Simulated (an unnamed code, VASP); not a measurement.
# GaAs in two plane-wave programs, part 2 of 2

Aim: how closely do two programs agree when they are given the same cell, functional and k mesh?

VASP 6.6.1 and the unnamed code.

So far. Step 2 (unnamed code: single point, r2SCAN): The run ends at a pressure of 0.49 GPa.

## (5) VASP: relaxation of cell and atoms, r2SCAN

Level of this step: r2SCAN; plane waves and PAW (Ga_d, As) (VASP).

The relaxed volume is the usual yardstick between codes: its relative difference is about their pressure difference at one cell divided by the bulk modulus.

run.py

```python
import numpy as np
from ase.calculators.vasp import Vasp
from ase import Atoms

atoms = Atoms(['Ga', 'As'],
              cell=[[0.0, 2.82685, 2.82685], [2.82685, 0.0, 2.82685], [2.82685, 2.82685, 0.0]],
              scaled_positions=[[0.0, 0.0, 0.0], [0.25, 0.25, 0.25]],
              pbc=True)

calc = Vasp(
    xc='r2scan',
    pp='PBE',
    prec='Accurate',
    encut=400,
    ediff=1e-06,
    nelm=100,
    ismear=-1,
    sigma=0.05,
    lreal=False,
    algo='Normal',
    lasph=True,
    nbands=15,
    lorbit=11,
    lwave=False,
    lcharg=False,
    kpar=2,
    ibrion=2,
    nsw=60,
    isif=3,
    ediffg=-0.01,
    pp_version='64',
    setups={'Ga': '_d', 'As': ''},
    kpts=(7, 7, 7),
    gamma=True,
    txt='vasp.out',
)
atoms.calc = calc

print("energy (eV):", round(atoms.get_potential_energy(), 6))
print("Fermi level (eV):", round(calc.get_fermi_level(), 4))
print("forces (eV/A):")
print(np.round(atoms.get_forces(), 4))
print("stress (GPa, Voigt, tension positive):", np.round(atoms.get_stress() * 160.21766, 3))
print("cell (A, degrees):", np.round(atoms.cell.cellpar(), 4))
print("volume (A^3):", round(atoms.get_volume(), 4))
print("positions:")
print(np.round(atoms.get_scaled_positions(), 5))
```

The projector-augmented-wave data sets are Ga_d and As (PBE family, release 64).

The run is started by

```bash
export ASE_VASP_COMMAND="mpirun -np 2 vasp_std"
python run.py
```

Numbers of over 12 decimals in the logs are rounded to 6 here.

The log of the run:

```text
energy (eV): -27.045803
Fermi level (eV): 4.1445
forces (eV/A):
[[-0. -0. -0.]
 [ 0.  0.  0.]]
stress (GPa, Voigt, tension positive): [-0.042 -0.042 -0.042 -0.    -0.     0.   ]
cell (A, degrees): [ 4.0039  4.0039  4.0039 60.     60.     60.    ]
volume (A^3): 45.389
positions:
[[0.   0.   0.  ]
 [0.25 0.25 0.25]]
```

The INCAR that ASE wrote:

```
ENCUT = 400.000000
SIGMA = 0.050000
EDIFF = 1.00e-06
EDIFFG = -1.00e-02
ALGO = Normal
METAGGA = R2SCAN
PREC = Accurate
IBRION = 2
ISIF = 3
ISMEAR = -1
KPAR = 2
LORBIT = 11
NBANDS = 15
NELM = 100
NSW = 60
LASPH = .TRUE.
LCHARG = .FALSE.
LWAVE = .FALSE.
LREAL = .FALSE.
```

Parts of OUTCAR (step 5):

```text
  Total        0.0117778      0.0117778      0.0117778     -0.0000000      0.0000000      0.0000000
  in kB        0.4157429      0.4157429      0.4157429     -0.0000000      0.0000000      0.0000000
  external PRESSURE =       0.4157429 kB  Pullay stress =       0.0000000 kB

 POSITION                                       TOTAL-FORCE (eV/Angst)
 -----------------------------------------------------------------------------------
      0.00000      0.00000      0.00000        -0.000000     -0.000000     -0.000000
      1.41561      1.41561      1.41561         0.000000      0.000000      0.000000
 -----------------------------------------------------------------------------------
    total drift:                               -0.000013     -0.000013     -0.000013

  FREE ENERGIE OF THE ION-ELECTRON SYSTEM (eV)
  ---------------------------------------------------
  free  energy   TOTEN  =       -27.0458030162 eV

  energy  without entropy=      -27.0458022726  energy(sigma->0) =      -27.04580264

 reached required accuracy - stopping structural energy minimisation

[... 3 further parts left out ...]
[key lines of the parts left out:]
E-fermi :   4.1445
```

The run keeps the 24 symmetry operations of its start, so it cannot find a distortion of lower symmetry.

## (6) the unnamed code: relaxation of cell and atoms, r2SCAN

The same cell, functional, mesh and smearing now go to the unnamed code, which takes its cutoff from its data sets.

input.yaml

```yaml
crystal:
  lattice:
    - [0.0, 2.82685, 2.82685]
    - [2.82685, 0.0, 2.82685]
    - [2.82685, 2.82685, 0.0]
  atoms:
    - { symbol: Ga, position: [0.0, 0.0, 0.0] }
    - { symbol: As, position: [0.25, 0.25, 0.25] }
hamiltonian:
  xc: r2scan
  pseudopotentials: { kind: paw }
kpoints:
  mp_grid: { grid: [7, 7, 7] }
scf:
  occupations: { method: fermi_dirac, width: 0.05 }
relax:
  f_tol: 0.01
  max_steps: 60
  cell: { stress_tol: 0.05 }
output:
  forces: true
  stress: true
```

The run is started by

```bash
dft run input.yaml --threads 4 --pin off --max-ram 9216MiB --backend cpu --events-out ev --progress --plain --runs-dir out
```

The log of the run:

```text
[...]
Crystal: 2 atoms, lattice volume = 45.179 Å³
Basis set: ecut = 500 eV, 1139 PW (Γ), exchange–correlation on 120×120×120 points (64 copies of the dense FFT grid, shifted against one another)
Bands: 18, of which v1, the nominal top of the filled ones, is band 14 counted from 1 (13 counted from 0)
Symmetry: 24 space group operations
[...]
P = ⅓ Tr σ = 0.0023 GPa (0.023 kbar)
--- Relaxed structure (3 steps of the walk, 3 accepted, 1 SCFs on fresh bases) ---
  F+E_penalty+E_count = -8655.74966731 eV   max|allowed force component| = 3.527e-17 eV/Å   (the final SCF, on the basis selected at the relaxed cell)
  cell:  # Å, volume = 45.4804 Å³
    - [0, 2.833120, 2.833120]
    - [2.833120, 0, 2.833120]
    - [2.833120, 2.833120, 0]
  atoms:
    - { symbol: Ga, position: [0, 0, 0] }
    - { symbol: As, position: [0.25, 0.25, 0.25] }
[key lines of the parts left out:]
SCF converged after 5 iterations
Free energy (F): -8655.749667 eV
Fermi energy:    8.358178 eV
```

It took 6.4 s on 4 threads of Arm Neoverse N1, shared host; peak memory 0.46 GiB.

## (7) Comparison

What differs besides the data sets and the points named for the pairs above, as far as they apply: both relaxations stop at a tolerance, which leaves soft axes loose, and VASP keeps its plane-wave basis; the data sets hold 28 valence electrons in the unnamed code (default PAW (the set named soft_2) files) and 18 in VASP; the unnamed code adds a Pulay correction to the stress that steers its cell, VASP none. Total energies have different zeros and are not compared.

Compared:

| quantity | unnamed code | VASP | difference |
| --- | --- | --- | --- |
| volume (Å³) | 45.48 | 45.39 | +0.20 % |
| edge a after relaxation, in the typed setting (Å) | 4.007 | 4.004 | +0.07 % |

The walks stopped with 0.00 GPa left in the unnamed code and 0.04 GPa in VASP; each walk ends within a tolerance, so the volume difference is uncertain by about these residues over the bulk modulus, most in soft cells.

## (8) Results

```json
{
  "difference in gap on the k mesh (single point, r2SCAN)": "0.020 eV",
  "difference in volume (relaxation of cell and atoms, r2SCAN)": "0.20 %"
}
```

In words: The difference in gap on the k mesh is 0.020 eV (single point, r2SCAN), within the 0.08 eV picked in this series as the mark of a large difference. How closely two codes agree says nothing of how well the functional describes the real material.

[Lines on the potential files, build, host, timing and source positions are cut from VASP's logs without a mark.]

[Logs are printed without paths, hosts, clocks, repeated set-up lines and the standing remarks that a program may print on its own settings, such as how far it seeks lower states.]

[Hosts, paths, dates, database ids (printed as entryN), source tags and the programs' standing remarks are cut or masked in the printed files.]
